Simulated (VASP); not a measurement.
# La3GaBr3 (Pm-3m) in VASP: single point with PBEsol

Aim: the single point of La3GaBr3 with PBEsol.

Everything below comes from runs of VASP 6.6.1. Logs are shortened: lines on timing, memory, paths and dates and some standing lists are left out, and cuts for length are marked.

### 1 The crystal as given

Symmetry: Pm-3m, No. 221, cubic system. Conventional cell: a = 6.075 Å, b = 6.075 Å, c = 6.075 Å, α = 90.00°, β = 90.00°, γ = 90.00°. La (site symmetry 4/mmm) has 2 Ga at 3.04 Å and 4 Br at 3.04 Å as nearest neighbours. Around Ga (site symmetry m-3m) lie 6 La at 3.04 Å. Around Br (site symmetry 4/mmm) lie 4 La at 3.04 Å.

### 2 Single point, PBEsol

INCAR reads:

```
SYSTEM = La3GaBr3
PREC     = Accurate       ! precision mode
ENCUT    = 520            ! plane-wave cutoff, eV
EDIFF    = 1E-7           ! SCF threshold, eV
ISMEAR   = 0              ! smearing method
SIGMA    = 0.1            ! smearing width, eV
LREAL    = .False.        ! projectors in reciprocal space
LASPH    = .True.         ! aspherical terms in the spheres
NELM     = 100            ! most SCF steps
ALGO     = Normal         ! electronic algorithm
ISIF     = 2              ! what is computed and relaxed
LWAVE    = .False.        ! write WAVECAR
LCHARG   = .False.        ! write CHGCAR
GGA      = PS             ! functional
NBANDS   = 42             ! bands
```

KPOINTS reads:

```
regular mesh
0
Gamma
  4 4 4
  0 0 0
```

POSCAR reads:

```
La3GaBr3
1.0
    6.0750000000      0.0000000000      0.0000000000
    0.0000000000      6.0750000000      0.0000000000
    0.0000000000      0.0000000000      6.0750000000
La Ga Br
3 1 3
Direct
    0.5000000000      0.5000000000      0.0000000000
    0.0000000000      0.5000000000      0.5000000000
    0.5000000000      0.0000000000      0.5000000000
    0.5000000000      0.5000000000      0.5000000000
    0.5000000000      0.0000000000      0.0000000000
    0.0000000000      0.5000000000      0.0000000000
    0.0000000000      0.0000000000      0.5000000000
```

Potentials or basis: VASP PAW PBE potentials, release 64 (La, Ga_d, Br).

Started as:

```
> cat potpaw_PBE.64/La/POTCAR potpaw_PBE.64/Ga_d/POTCAR potpaw_PBE.64/Br/POTCAR > POTCAR
> mpirun -np 1 vasp_std > vasp.out
```

OUTCAR:

```text
SYSTEM = La3GaBr3
   PREC = Accurate
   ENCUT = 520
   EDIFF = 1E-7
   ISMEAR = 0
   LREAL = .False.
   LASPH = .True.
   NELM = 100
   ISIF = 2
   GGA = PS

 ion  position               nearest neighbor table
   1  0.500  0.500  0.000-   4 3.04   5 3.04   6 3.04   4 3.04   5 3.04   6 3.04
   2  0.000  0.500  0.500-   4 3.04   6 3.04   7 3.04   6 3.04   7 3.04   4 3.04
   3  0.500  0.000  0.500-   4 3.04   5 3.04   7 3.04   5 3.04   4 3.04   7 3.04
   4  0.500  0.500  0.500-   1 3.04   2 3.04   3 3.04   1 3.04   3 3.04   2 3.04
   5  0.500  0.000  0.000-   1 3.04   3 3.04   3 3.04   1 3.04
   6  0.000  0.500  0.000-   1 3.04   2 3.04   2 3.04   1 3.04
   7  0.000  0.000  0.500-   2 3.04   3 3.04   2 3.04   3 3.04

  LATTYP: Found a simple cubic cell.
 ALAT       =     6.0750000000

  Lattice vectors:

 A1 = (   6.0750000000,   0.0000000000,   0.0000000000)
 A2 = (   0.0000000000,   6.0750000000,   0.0000000000)
 A3 = (   0.0000000000,   0.0000000000,   6.0750000000)

Analysis of symmetry for initial positions (statically):
=====================================================================
 Subroutine PRICEL returns:
 Original cell was already a primitive cell.

 Routine SETGRP: Setting up the symmetry group for a
 simple cubic supercell.

 Subroutine GETGRP returns: Found 48 space group operations
 (whereof 48 operations were pure point group operations)
 out of a pool of 48 trial point group operations.

The static configuration has the point symmetry O_h .

Analysis of symmetry for dynamics (positions and initial velocities):
=====================================================================
 Subroutine PRICEL returns:
 Original cell was already a primitive cell.

 Routine SETGRP: Setting up the symmetry group for a
 simple cubic supercell.

 Subroutine GETGRP returns: Found 48 space group operations
 (whereof 48 operations were pure point group operations)
 out of a pool of 48 trial point group operations.

The dynamic configuration has the point symmetry O_h .

 Subroutine INISYM returns: Found 48 space group operations
 (whereof 48 operations are pure point group operations),
 and found     1 'primitive' translations

----------------------------------------------------------------------------------------

                                     Primitive cell

  volume of cell :     224.2017

  direct lattice vectors                    reciprocal lattice vectors
     6.075000000  0.000000000  0.000000000     0.164609053  0.000000000  0.000000000
     0.000000000  6.075000000  0.000000000     0.000000000  0.164609053  0.000000000
     0.000000000  0.000000000  6.075000000     0.000000000  0.000000000  0.164609053

  length of vectors
     6.075000000  6.075000000  6.075000000     0.164609053  0.164609053  0.164609053

  position of ions in fractional coordinates (direct lattice)
     0.500000000  0.500000000  0.000000000
     0.000000000  0.500000000  0.500000000
     0.500000000  0.000000000  0.500000000
     0.500000000  0.500000000  0.500000000
     0.500000000  0.000000000  0.000000000
     0.000000000  0.500000000  0.000000000
     0.000000000  0.000000000  0.500000000

  ion indices of the primitive-cell ions
   primitive index   ion index
                 1           1
                 2           2
                 3           3
                 4           4
                 5           5
                 6           6
                 7           7

----------------------------------------------------------------------------------------

 KPOINTS: regular mesh

Automatic generation of k-mesh.
 Grid dimensions read from file:
 generate k-points for:    4    4    4

 Generating k-lattice:

  Cartesian coordinates                     Fractional coordinates (reciprocal lattice)
     0.041152263  0.000000000  0.000000000     0.250000000  0.000000000  0.000000000
     0.000000000  0.041152263  0.000000000     0.000000000  0.250000000  0.000000000
     0.000000000  0.000000000  0.041152263     0.000000000  0.000000000  0.250000000

  Length of vectors
     0.041152263  0.041152263  0.041152263

  Shift w.r.t. Gamma in fractional coordinates (k-lattice)
     0.000000000  0.000000000  0.000000000

 Subroutine IBZKPT returns following result:
 ===========================================

 Found     10 irreducible k-points:

 Following reciprocal coordinates:
            Coordinates               Weight
  0.000000  0.000000  0.000000      1.000000
  0.250000  0.000000  0.000000      6.000000
  0.500000  0.000000  0.000000      3.000000
  0.250000  0.250000  0.000000     12.000000
  0.500000  0.250000  0.000000     12.000000
  0.500000  0.500000  0.000000      3.000000
  0.250000  0.250000  0.250000      8.000000
  0.500000  0.250000  0.250000     12.000000
  0.500000  0.500000  0.250000      6.000000
  0.500000  0.500000  0.500000      1.000000
   k-points           NKPTS =     10   k-points in BZ     NKDIM =     10   number of bands    NBANDS=     42
   number of dos      NEDOS =    301   number of ions     NIONS =      7
   total plane-waves  NPLWV = 110592
   dimension x,y,z NGX =    48 NGY =   48 NGZ =   48
   dimension x,y,z NGXF=    96 NGYF=   96 NGZF=   96
   ions per type =               3   1   3
   NGX,Y,Z   is equivalent  to a cutoff of  13.14, 13.14, 13.14 a.u.
   NGXF,Y,Z  is equivalent  to a cutoff of  26.27, 26.27, 26.27 a.u.
 SYSTEM =  La3GaBr3
   PREC   = accura    normal or accurate (medium, high low for compatibility)
   ISTART =      0    job   : 0-new  1-cont  2-samecut
   ICHARG =      2    charge: 1-file 2-atom 10-const
   ISPIN  =      1    spin polarized calculation?
   LNONCOLLINEAR =      F non collinear calculations
   LSORBIT =      F    spin-orbit coupling
   LASPH  =      T    aspherical Exc in radial PAW
   ENCUT  =  520.0 eV  38.22 Ry    6.18 a.u.  11.30 11.30 11.30*2*pi/ulx,y,z
   NELM   =    100;   NELMIN=  2; NELMDL= -5     # of ELM steps
   EDIFF  = 0.1E-06   stopping-criterion for ELM
   LREAL  =      F    real-space projection
   EDIFFG = 0.1E-05   stopping-criterion for IOM
   NSW    =      0    number of steps for IOM
   IBRION =     -1    ionic relax: 0-MD 1-quasi-New 2-CG
   NFREE  =      0    steps in history (QN), initial steepest desc. (CG)
   ISIF   =      2    stress and relaxation
   ISYM   =      2    0-nonsym 1-usesym 2-fastsym
   POTIM  = 0.5000    time-step for ionic-motion
   TEBEG  =    0.0;   TEEND  =   0.0 temperature during run
   PSTRESS=    0.0 pullay stress
   NELECT =      67.0000    total number of electrons
   NUPDOWN=      -1.0000    fix difference up-down
   EMIN   =  10.00;   EMAX   =-10.00  energy-range for DOS
   EFERMI =   0.00;   METHOD = LEGACY
   ISMEAR =     0;   SIGMA  =   0.10  broadening in eV -4-tet -1-fermi 0-gaus
   EFERMI_NEDOS =   21; number of points for ismear=-14 and -15
   IALGO  =     38    algorithm
   IMIX   =      4    mixing-type and parameters
     AMIX     =   0.40;   BMIX     =  1.00
     AMIX_MAG =   1.60;   BMIX_MAG =  1.00
  volume/ion in A,a.u.               =      32.03       216.14
  Fermi-wavevector in a.u.,A,eV,Ry     =   1.094511  2.068326 16.299160  1.197954
  Thomas-Fermi vector in A             =   2.230817
   LORBIT       =      0    0 simple, 1 ext, 2 COOP (PROOUT), +10 PAW based schemes
   GGA     = PS    functional components
   LHFCALC =     F    Hartree Fock is set to
   AEXX    =    0.0000 exact exchange contribution
   IVDW    =     0    specifies the selected vdW correction
   LEPSILON=     F    determine dielectric tensor
   LRPA    =     F    only Hartree local field effects (RPA)
 non-spin polarized calculation
 Gauss-broadening in eV      SIGMA  =   0.10
  energy-cutoff  :      520.00
  volume of cell :      224.20
 maximum number of plane-waves:      6088
 NGX is ok and might be reduce to    48
   NGX = 23   NGY = 23   NGZ = 23

 number of electron      67.0000014 magnetization

 Free energy of the ion-electron system (eV)
  ---------------------------------------------------
  ext. energy  EPLUGINS =         0.00000000
  ---------------------------------------------------
  free energy    TOTEN  =       -34.82319058 eV

  energy without entropy =      -34.80911807  energy(sigma->0) =      -34.81615433

 E-fermi :   6.1338     XC(G=0):  -9.1158

 val. band max:        6.0776065462   @ k =   0.5000   0.2500   0.0000
 cond. band min:       6.2304459244   @ k =   0.2500   0.2500   0.2500
 fundamental gap:      0.1528393782
 Fermi energy:         6.1338181934

 k-point     1 :       0.0000    0.0000    0.0000
  band No.  band energies     occupation
      1     -27.3845      2.00000
      2     -27.3398      2.00000
      3     -27.3398      2.00000
      4     -11.3949      2.00000
      5     -11.3949      2.00000
      6     -11.3949      2.00000
[... 34 lines left out ...]
     41       7.2317      0.00000
     42       7.4295      0.00000

 k-point     2 :       0.2500    0.0000    0.0000
  band No.  band energies     occupation
      1     -27.3785      2.00000
      2     -27.3453      2.00000
      3     -27.3395      2.00000
      4     -11.9272      2.00000
      5     -11.8554      2.00000
      6     -11.3750      2.00000
[... 34 lines left out ...]
     41       7.3569      0.00000
     42       7.3809      0.00000

 k-point     3 :       0.5000    0.0000    0.0000
  band No.  band energies     occupation
      1     -27.3690      2.00000
      2     -27.3543      2.00000
      3     -27.3391      2.00000
      4     -12.1453      2.00000
      5     -12.0776      2.00000
      6     -11.3433      2.00000
[... 267 lines left out ...]
      4     -12.4838      2.00000
      5     -12.3266      2.00000
      6     -12.3266      2.00000
[... 34 lines left out ...]
     41       7.2456      0.00000
     42       7.2837      0.00000

 k-point    10 :       0.5000    0.5000    0.5000
  band No.  band energies     occupation
      1     -27.3530      2.00000
      2     -27.3530      2.00000
      3     -27.3530      2.00000
      4     -12.4829      2.00000
      5     -12.4829      2.00000
      6     -12.4829      2.00000
[... 34 lines left out ...]
     41       7.2938      0.00000
     42       7.2949      0.00000

------------------------ aborting loop because EDIFF is reached ----------------------------------------

  FORCE on cell =-STRESS in cart. coord.  units (eV):
  Direction    XX          YY          ZZ          XY          YZ          ZX
  --------------------------------------------------------------------------------------
  -------------------------------------------------------------------------------------
  Total       -1.1165886     -1.1165886     -1.1165886      0.0000000      0.0000000      0.0000000
  in kB       -7.9793023     -7.9793023     -7.9793023      0.0000000      0.0000000      0.0000000
  external PRESSURE =      -7.9793023 kB  Pullay stress =       0.0000000 kB

 VOLUME and BASIS-vectors are now :
 -----------------------------------------------------------------------------
  energy-cutoff  :      520.00
  volume of cell :      224.20
      direct lattice vectors                 reciprocal lattice vectors
     6.075000000  0.000000000  0.000000000     0.164609053  0.000000000  0.000000000
     0.000000000  6.075000000  0.000000000     0.000000000  0.164609053  0.000000000
     0.000000000  0.000000000  6.075000000     0.000000000  0.000000000  0.164609053

 POSITION                                       TOTAL-FORCE (eV/Angst)
 -----------------------------------------------------------------------------------
      3.03750      3.03750      0.00000         0.000000      0.000000      0.000000
      0.00000      3.03750      3.03750         0.000000      0.000000      0.000000
      3.03750      0.00000      3.03750         0.000000      0.000000      0.000000
      3.03750      3.03750      3.03750         0.000000      0.000000      0.000000
      3.03750      0.00000      0.00000         0.000000      0.000000      0.000000
      0.00000      3.03750      0.00000         0.000000      0.000000      0.000000
      0.00000      0.00000      3.03750         0.000000      0.000000      0.000000
 -----------------------------------------------------------------------------------
    total drift:                                0.000000     -0.000000     -0.000000

  FREE ENERGIE OF THE ION-ELECTRON SYSTEM (eV)
  ---------------------------------------------------
  free  energy   TOTEN  =       -34.8231905834 eV

  energy  without entropy=      -34.8091180667  energy(sigma->0) =      -34.81615433
```

Run time: 92 s. Hardware: 1 thread of AMD EPYC 9R45 (Zen 5), shared host; peak memory 0.34 GiB.

What came out:

```yaml
Free_energy: -34.8232 eV
Pressure: -0.8 GPa
Band_gap_on_the_k_mesh: none (metal or under the smearing width)
```

Caveat: the PAW data sets were made with another functional, which shifts forces and pressure a little; an odd number of electrons without spin polarisation forces a metal; a magnetic or distorted state may lie lower. Spin-orbit coupling is left out, which matters for the levels of La.
